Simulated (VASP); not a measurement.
**TeO2: input slips in a band-gap run and what they do**

Aim: see how common mistakes in a band-structure run show up, on TeO2. The starting structure is a measured crystal structure from the Crystallography Open Database. The atoms were first relaxed with LDA in that cell, in a run that isn't shown, and the relaxed structure is the one below.

Main program and level: VASP 6.6.1; Kohn-Sham DFT with plane waves and PAW; LDA.

## (1) The starting structure

The structure is tetragonal, space group P4_12_12 (No. 92). Conventional cell: a = 4.808 Å, b = 4.808 Å, c = 7.612 Å, α = 90.00°, β = 90.00°, γ = 90.00°. Nearest to Te lie 4 O at 1.90 to 2.12 Å. O has 2 Te at 1.90 to 2.12 Å nearest. Farther neighbours and most contacts between anions are not listed.

## (2) Reference bands

Input file INCAR:

```
SYSTEM = TeO2
PREC = Accurate
ENCUT = 460
EDIFF = 1E-06
NELM = 100
ISMEAR = 0
SIGMA = 0.03
LREAL = .FALSE.
ALGO = Normal
GGA = CA
NBANDS = 64
LORBIT = 11
LWAVE = .FALSE.
LCHARG = .FALSE.
KPAR = 8
NCORE = 2
LASPH = .TRUE.
```

Input file POSCAR:

```
TeO2
1.0
    4.8082000000      0.0000000000      0.0000000000
    0.0000000000      4.8082000000      0.0000000000
    0.0000000000      0.0000000000      7.6120000000
Te O
4 8
Direct
    0.5234175013      0.4765824987      0.7500000000
    0.9765824987      0.9765824987      0.5000000000
    0.4765824987      0.5234175013      0.2500000000
    0.0234175013      0.0234175013      0.0000000000
    0.2547656940      0.1401051468      0.8108979313
    0.3598948532      0.7547656940      0.0608979313
    0.7452343060      0.8598948532      0.3108979313
    0.6401051468      0.2452343060      0.5608979313
    0.7547656940      0.3598948532      0.9391020687
    0.8598948532      0.7452343060      0.6891020687
    0.2452343060      0.6401051468      0.4391020687
    0.1401051468      0.2547656940      0.1891020687
```

Input file KPOINTS:

```
Automatic mesh
0
Gamma
4 4 4
0 0 0
```

Input file KPOINTS_OPT:

```
Line mode
8
Line-mode
Reciprocal
  0.00000000   0.00000000   0.00000000 GAMMA
  0.00000000   0.50000000   0.00000000 X

  0.00000000   0.50000000   0.00000000 X
  0.50000000   0.50000000   0.00000000 M

  0.50000000   0.50000000   0.00000000 M
  0.00000000   0.00000000   0.00000000 GAMMA

  0.00000000   0.00000000   0.00000000 GAMMA
  0.00000000   0.00000000   0.50000000 Z

  0.00000000   0.00000000   0.50000000 Z
  0.00000000   0.50000000   0.50000000 R

  0.00000000   0.50000000   0.50000000 R
  0.50000000   0.50000000   0.50000000 A

  0.50000000   0.50000000   0.50000000 A
  0.00000000   0.00000000   0.50000000 Z

  0.00000000   0.50000000   0.00000000 X
  0.00000000   0.50000000   0.50000000 R

  0.50000000   0.50000000   0.00000000 M
  0.50000000   0.50000000   0.50000000 A
```

The projector-augmented-wave data sets are Te and O (LDA family, release 64).

On the command line:

```console
mpirun -np 16 vasp_std
```

The program printed:

```text
[banner, memory and clock lines left out]
running   16 mpi-ranks, on    1 nodes
 distrk:  each k-point on    2 cores,    8 groups
 distr:  one band on    2 cores,    1 groups

 POSCAR found type information on POSCAR TeO
 POSCAR found :  2 types and      12 ions
 LDA part: xc-table for (Slater(with rela. corr.)+CA(PZ))
 , standard interpolation
 POSCAR, INCAR and KPOINTS ok, starting setup
 FFT: planning ... GRIDC
 FFT: planning ... GRID_SOFT
 FFT: planning ... GRID
 WAVECAR not read
 entering main loop
       N       E                     dE             d eps       ncg     rms          rms(c)
DAV:   1     0.357387206280E+03    0.35739E+03   -0.31806E+04  2304   0.928E+02
DAV:   2    -0.602123404483E+02   -0.41760E+03   -0.39847E+03  2880   0.226E+02
DAV:   3    -0.882388469828E+02   -0.28027E+02   -0.27682E+02  2752   0.582E+01
DAV:   4    -0.885221878286E+02   -0.28334E+00   -0.28319E+00  2648   0.656E+00
DAV:   5    -0.885267136438E+02   -0.45258E-02   -0.45257E-02  2592   0.787E-01    0.518E+01
DAV:   6    -0.740798016533E+02    0.14447E+02   -0.39469E+01  2456   0.285E+01    0.234E+01
DAV:   7    -0.738413396698E+02    0.23846E+00   -0.53072E+00  2592   0.773E+00    0.239E+01
DAV:   8    -0.737493763603E+02    0.91963E-01   -0.29479E-01  2560   0.219E+00    0.168E+01
DAV:   9    -0.736961727037E+02    0.53204E-01   -0.12239E-01  2712   0.169E+00    0.222E+00
DAV:  10    -0.736854298432E+02    0.10743E-01   -0.27667E-02  2472   0.701E-01    0.351E+00
DAV:  11    -0.736845197635E+02    0.91008E-03   -0.40382E-03  2632   0.227E-01    0.141E+00
DAV:  12    -0.736845038228E+02    0.15941E-04   -0.16272E-04  2656   0.488E-02    0.742E-01
DAV:  13    -0.736842696685E+02    0.23415E-03   -0.37633E-04  2552   0.856E-02    0.103E-01
DAV:  14    -0.736842720394E+02   -0.23709E-05   -0.34993E-05  2584   0.194E-02    0.603E-02
DAV:  15    -0.736842665080E+02    0.55314E-05   -0.19407E-05  2648   0.192E-02    0.943E-02
DAV:  16    -0.736842670400E+02   -0.53201E-06   -0.21081E-06  1904   0.481E-03
   1 F= -.73684267E+02 E0= -.73684267E+02  d E =-.475529E-19
 Start KPOINTS_OPT (optional k-point list driver)
k-point batch [1-18\72]
       N       E                     dE             ncg
DAV:   1     0.467335591891E+04   -0.19080E+05     2304
DAV:   2    -0.241968823930E+04   -0.70930E+04     2904
DAV:   3    -0.289714991454E+04   -0.47746E+03     2808
DAV:   4    -0.290258535815E+04   -0.54354E+01     2672
DAV:   5    -0.290269411647E+04   -0.10876E+00     2832
DAV:   6    -0.290269707711E+04   -0.29606E-02     2696
DAV:   7    -0.290269718685E+04   -0.10974E-03     2808
DAV:   8    -0.290269719121E+04   -0.43595E-05     2264
DAV:   9    -0.290269719141E+04   -0.19700E-06     1648
[...]
k-point batch [55-72\72]
       N       E                     dE             ncg
DAV:   1     0.475612029959E+04   -0.24280E+05     2304
DAV:   2    -0.239626549473E+04   -0.71524E+04     2904
DAV:   3    -0.288605251116E+04   -0.48979E+03     2816
DAV:   4    -0.289177882564E+04   -0.57263E+01     2656
DAV:   5    -0.289189245459E+04   -0.11363E+00     2848
DAV:   6    -0.289189549345E+04   -0.30389E-02     2704
DAV:   7    -0.289189560510E+04   -0.11166E-03     2816
DAV:   8    -0.289189560897E+04   -0.38672E-05     2176
DAV:   9    -0.289189560915E+04   -0.17857E-06     1584
```

Wall time 35 s (16 MPI ranks of Intel Xeon 6975P-C (Granite Rapids), shared host); peak memory 4.3 GiB.

The logs omit lines about the potential files and the build; timing stands in the text.

Parts of OUTCAR (step 2):

```text
ion  position               nearest neighbor table
   1  0.523  0.477  0.750-   8 1.90   9 1.90   5 2.12  10 2.12
   2  0.977  0.977  0.500-   7 1.90  10 1.90   8 2.12  11 2.12
   3  0.477  0.523  0.250-   6 1.90  11 1.90   7 2.12  12 2.12
   4  0.023  0.023  0.000-   5 1.90  12 1.90   9 2.12   6 2.12
   5  0.255  0.140  0.811-   4 1.90   1 2.12
   6  0.360  0.755  0.061-   3 1.90   4 2.12
   7  0.745  0.860  0.311-   2 1.90   3 2.12
   8  0.640  0.245  0.561-   1 1.90   2 2.12
   9  0.755  0.360  0.939-   1 1.90   4 2.12
  10  0.860  0.745  0.689-   2 1.90   1 2.12
  11  0.245  0.640  0.439-   3 1.90   2 2.12
  12  0.140  0.255  0.189-   4 1.90   3 2.12

  LATTYP: Found a simple tetragonal cell.
 ALAT       =     4.8082000000
 C/A-ratio  =     1.5831288216

 Subroutine GETGRP returns: Found  8 space group operations
 (whereof  2 operations were pure point group operations)

The static configuration has the point symmetry C_2 .
 The point group associated with its full space group is D_4 .

 Found     18 irreducible k-points:

   k-points           NKPTS =     18   k-points in BZ     NKDIM =     18   number of bands    NBANDS=     64

   dimension x,y,z NGX =    36 NGY =   36 NGZ =   54
   dimension x,y,z NGXF=    72 NGYF=   72 NGZF=  108

   ENCUT  =  460.0 eV  33.81 Ry    5.81 a.u.   8.41  8.41 13.31*2*pi/ulx,y,z

   NELECT =      72.0000    total number of electrons

 k-points in reciprocal lattice and weights: Automatic mesh
   0.00000000  0.00000000  0.00000000       0.016
   0.25000000  0.00000000  0.00000000       0.062
   0.50000000  0.00000000  0.00000000       0.031
   0.25000000  0.25000000  0.00000000       0.062
   0.50000000  0.25000000  0.00000000       0.062
   0.50000000  0.50000000  0.00000000       0.016
   0.00000000  0.00000000  0.25000000       0.031
   0.25000000  0.00000000  0.25000000       0.125
   0.50000000  0.00000000  0.25000000       0.062
[...]
0.50000000  0.25000000  0.50000000       0.062
   0.50000000  0.50000000  0.50000000       0.016

 average (electrostatic) potential at core
       1 -91.0208       2 -91.0208       3 -91.0208       4 -91.0208       5 -70.4967
       6 -70.4967       7 -70.4967       8 -70.4967       9 -70.4967      10 -70.4967
      11 -70.4967      12 -70.4967

 E-fermi :   4.8381

 k-point     1 :       0.0000    0.0000    0.0000
  band No.  band energies     occupation
    ...
     32       3.4069      2.00000
     33       3.7392      2.00000
     34       3.7392      2.00000
     35       3.9729      2.00000
     36       4.3923      2.00000
     37       7.8372      0.00000
     38       8.8984      0.00000
     39       8.8984      0.00000
     40       9.1850      0.00000
     41       9.9349      0.00000
    ...

 k-point     2 :       0.2500    0.0000    0.0000
  band No.  band energies     occupation
    ...
     32       3.5335      2.00000
     33       3.7977      2.00000
     34       3.9902      2.00000
     35       4.0736      2.00000
     36       4.6541      2.00000
     37       7.8685      0.00000
     38       8.5366      0.00000
     39       8.6995      0.00000
     40       9.2010      0.00000
     41      10.0648      0.00000
    ...

 k-point     3 :       0.5000    0.0000    0.0000
  band No.  band energies     occupation
    ...
     32       3.4722      2.00000
     33       3.9859      2.00000
     34       3.9859      2.00000
     35       4.6062      2.00000
     36       4.6062      2.00000
     37       8.0336      0.00000
     38       8.0336      0.00000
     39       8.9337      0.00000
     40       8.9337      0.00000
     41      10.0679      0.00000
    ...

  Total       -3.3396233     -3.3396233     -5.5248407      0.0000000      0.0000000      0.0000000
  in kB      -30.4049458    -30.4049458    -50.2998298      0.0000000      0.0000000      0.0000000
  external PRESSURE =     -37.0365738 kB  Pullay stress =       0.0000000 kB

  energy-cutoff  :      460.00
  volume of cell :      175.98
      direct lattice vectors                 reciprocal lattice vectors
     4.808200000  0.000000000  0.000000000     0.207978038  0.000000000  0.000000000
     0.000000000  4.808200000  0.000000000     0.000000000  0.207978038  0.000000000
     0.000000000  0.000000000  7.612000000     0.000000000  0.000000000  0.131371519

 POSITION                                       TOTAL-FORCE (eV/Angst)
 -----------------------------------------------------------------------------------
      2.51670      2.29150      5.70900        -0.010984      0.010984     -0.000000
      4.69560      4.69560      3.80600         0.010984      0.010984      0.000000
      2.29150      2.51670      1.90300         0.010984     -0.010984     -0.000000
      0.11260      0.11260      0.00000        -0.010984     -0.010984      0.000000
      1.22496      0.67365      6.17256         0.002108      0.004039      0.005068
      1.73045      3.62906      0.46356        -0.004039      0.002108      0.005068
      3.58324      4.13455      2.36656        -0.002108     -0.004039      0.005068
      3.07775      1.17914      4.26956         0.004039     -0.002108      0.005068
      3.62906      1.73045      7.14844         0.002108     -0.004039     -0.005068
      4.13455      3.58324      5.24544        -0.004039     -0.002108     -0.005068
      1.17914      3.07775      3.34244        -0.002108      0.004039     -0.005068
      0.67365      1.22496      1.43944         0.004039      0.002108     -0.005068
 -----------------------------------------------------------------------------------
    total drift:                                0.000000     -0.000000     -0.000000

  FREE ENERGIE OF THE ION-ELECTRON SYSTEM (eV)
  ---------------------------------------------------
  free  energy   TOTEN  =       -73.6842670400 eV

  energy  without entropy=      -73.6842670400  energy(sigma->0) =      -73.68426704

 total charge
# of ion       s       p       d       tot
------------------------------------------
    1        1.467   1.450   0.263   3.180
    2        1.467   1.450   0.263   3.180
    3        1.467   1.450   0.263   3.180
    4        1.467   1.450   0.263   3.180
    5        1.578   3.438   0.000   5.016
    6        1.578   3.438   0.000   5.016
    7        1.578   3.438   0.000   5.016
    8        1.578   3.438   0.000   5.016
    9        1.578   3.438   0.000   5.016
   10        1.578   3.438   0.000   5.016
   11        1.578   3.438   0.000   5.016
   12        1.578   3.438   0.000   5.016
--------------------------------------------------
tot         18.497  33.301   1.052  52.849

[... 3 further parts left out ...]
```

Spin-orbit coupling is off here; with elements this heavy it can split and shift levels by tenths of an eV. At this level the cell is under a tension of 3.7 GPa, so at these settings it is away from equilibrium.

The reference gap is 2.880 eV.

## (3) Bands with no empty bands

A slip made on purpose: no empty bands. Against step 2 the input has NBANDS = 36 and no band path (also changed: NELM).

INCAR, as its differences from that of step 2:

```diff
@@ -4,3 +4,3 @@
 EDIFF = 1E-06
-NELM = 100
+NELM = 60
 ISMEAR = 0
@@ -10,3 +10,3 @@
 GGA = CA
-NBANDS = 64
+NBANDS = 36
 LORBIT = 11
```

POSCAR is that of step 2.

KPOINTS is that of step 2.

On the command line:

```console
mpirun -np 16 vasp_std
```

The program printed:

```text
[... set-up lines as in an earlier step ...]
 entering main loop
       N       E                     dE             d eps       ncg     rms          rms(c)
DAV:   1     0.530271358698E+03    0.53027E+03   -0.33789E+04  1296   0.164E+03
DAV:   2    -0.326586821267E+02   -0.56293E+03   -0.56293E+03  1624   0.351E+02
DAV:   3    -0.863870066444E+02   -0.53728E+02   -0.53728E+02  1436   0.116E+02
DAV:   4    -0.884286350181E+02   -0.20416E+01   -0.20416E+01  1536   0.216E+01
[...]
DAV:  14    -0.736842704693E+02    0.28406E-05   -0.11462E-05  1316   0.179E-02    0.132E-01
DAV:  15    -0.736842670648E+02    0.34045E-05   -0.97772E-06  1180   0.132E-02    0.679E-02
DAV:  16    -0.736842665571E+02    0.50764E-06   -0.13305E-06   648   0.586E-03
 -----------------------------------------------------------------------------
|                                                                             |
|           W    W    AA    RRRRR   N    N  II  N    N   GGGG   !!!           |
|           W    W   A  A   R    R  NN   N  II  NN   N  G    G  !!!           |
|           W    W  A    A  R    R  N N  N  II  N N  N  G       !!!           |
|           W WW W  AAAAAA  RRRRR   N  N N  II  N  N N  G  GGG   !            |
|           WW  WW  A    A  R   R   N   NN  II  N   NN  G    G                |
|           W    W  A    A  R    R  N    N  II  N    N   GGGG   !!!           |
|                                                                             |
|     Your highest band is occupied at some k-points! Unless you are          |
|     performing a calculation for an insulator or semiconductor, without     |
|     unoccupied bands, you have included TOO FEW BANDS!! Please increase     |
|     the parameter NBANDS in file INCAR to ensure that the highest band      |
|     is unoccupied at all k-points. It is always recommended to include      |
|     a few unoccupied bands to accelerate the convergence of                 |
|     molecular-dynamics runs (even for insulators or semiconductors),        |
|     since the presence of unoccupied bands improves wavefunction            |
|     prediction and helps to suppress 'band-crossings'.                      |
|                                                                             |
 -----------------------------------------------------------------------------

   1 F= -.73684267E+02 E0= -.73684267E+02  d E =-.756658E-21
```

Elapsed: 6.6 s, on 16 MPI ranks; peak memory 3.1 GiB; 79 s of CPU time.

OUTCAR, selected parts (step 3):

```text
  Total       -3.3457661     -3.3457661     -5.5292357      0.0000000      0.0000000      0.0000000
  in kB      -30.4608717    -30.4608717    -50.3398436      0.0000000      0.0000000      0.0000000
  external PRESSURE =     -37.0871956 kB  Pullay stress =       0.0000000 kB

 POSITION                                       TOTAL-FORCE (eV/Angst)
 -----------------------------------------------------------------------------------
      2.51670      2.29150      5.70900        -0.010919      0.010919      0.000000
      4.69560      4.69560      3.80600         0.010919      0.010919      0.000000
      2.29150      2.51670      1.90300         0.010919     -0.010919      0.000000
      0.11260      0.11260      0.00000        -0.010919     -0.010919      0.000000
      1.22496      0.67365      6.17256         0.002246      0.004105      0.005280
      1.73045      3.62906      0.46356        -0.004105      0.002246      0.005280
      3.58324      4.13455      2.36656        -0.002246     -0.004105      0.005280
      3.07775      1.17914      4.26956         0.004105     -0.002246      0.005280
      3.62906      1.73045      7.14844         0.002246     -0.004105     -0.005280
      4.13455      3.58324      5.24544        -0.004105     -0.002246     -0.005280
      1.17914      3.07775      3.34244        -0.002246      0.004105     -0.005280
      0.67365      1.22496      1.43944         0.004105      0.002246     -0.005280
 -----------------------------------------------------------------------------------
    total drift:                                0.000000     -0.000000     -0.000000

  FREE ENERGIE OF THE ION-ELECTRON SYSTEM (eV)
  ---------------------------------------------------
  free  energy   TOTEN  =       -73.6842665571 eV

  energy  without entropy=      -73.6842665571  energy(sigma->0) =      -73.68426656

[... 1 part as in an earlier step ...]

[... 2 further parts left out ...]
[key lines of the parts left out:]
E-fermi :   4.8480
```

The run converges, yet it holds no empty band, so no gap can be read from it.

[end of part 1 of 2]

[Lines on the potential files, build, host, timing and source positions are cut from VASP's logs without a mark.]

[Logs are printed without paths, hosts, clocks, repeated set-up lines and the standing remarks that a program may print on its own settings, such as how far it seeks lower states.]

[Hosts, paths, dates, database ids (printed as entryN), source tags and the programs' standing remarks are cut or masked in the printed files.]
